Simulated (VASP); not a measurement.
# TiAl: self-consistent run

TiAl, slab, 6 atoms in the cell. AM05; PAW potentials Al, Ti_sv (PBE set).

What the run is for: a run that is hard to end; Accuracy asked: standard; Way to the ground state: PBE orbitals, then all bands at once (ALGO All, ISEARCH 1).

## Input

INCAR.step1:
```
SYSTEM = TiAl
ALGO     = Normal         ! electronic algorithm
DIPOL    = 0.5 0.5 0.500
EDIFF    = 1E-5           ! SCF threshold, eV
EFERMI   = MIDGAP       
ENCUT    = 400            ! plane-wave cutoff, eV
GGA      = PE             ! functional
GGA_COMPAT= .False.      
IDIPOL   = 3            
ISIF     = 0              ! what is computed and relaxed
ISMEAR   = 0              ! smearing method
LASPH    = .True.         ! aspherical terms in the spheres
LCHARG   = .True.         ! write CHGCAR
LDIPOL   = .True.       
LREAL    = .False.        ! projectors in reciprocal space
LWAVE    = .True.         ! write WAVECAR
NELM     = 100            ! most SCF steps
NELMDL   = -8           
PREC     = Accurate       ! precision mode
SIGMA    = 0.03           ! smearing width, eV
```

INCAR.step2, as INCAR.step1 but for:
```
- ALGO = Normal
- EDIFF = 1E-5
- GGA = PE
- LCHARG = .True.
- LWAVE = .True.
+ ALGO = All
+ EDIFF = 1E-6
+ GGA = AM
+ ISEARCH = 1
+ ISTART = 1
+ LCHARG = .False.
+ LWAVE = .False.
```

KPOINTS:
```
k-points
0
Gamma
  6 6 1
```

POSCAR:
```
TiAl
1.0
    2.8373000000      0.0000000000      0.0000000000
    0.0000000000      2.8373000000      0.0000000000
    0.0000000000      0.0000000000     25.1477500000
Al Ti
3 3
Direct
    0.5000000000      0.5000000000      0.2982374169
    0.5000000000      0.5000000000      0.4596474834
    0.5000000000      0.5000000000      0.6210575499
    0.0000000000      0.0000000000      0.3789424501
    0.0000000000      0.0000000000      0.5403525166
    0.0000000000      0.0000000000      0.7017625831
```

Commands (each step's output is kept before the next begins):
```
cat potpaw_PBE.64/Al/POTCAR potpaw_PBE.64/Ti_sv/POTCAR > POTCAR
cp INCAR.step1 INCAR
mpirun -np 1 vasp_std > vasp.out
cp INCAR.step2 INCAR
mpirun -np 1 vasp_std > vasp.out
```

## Result

- Gap on the mesh (eV): 0.000
- Fermi level (eV): 1.946

The largest force is 0.621 eV/A.

VASP 6.6.1 took 178 s on 1 core (Intel Xeon Platinum 8488C (Sapphire Rapids)), a shared host.
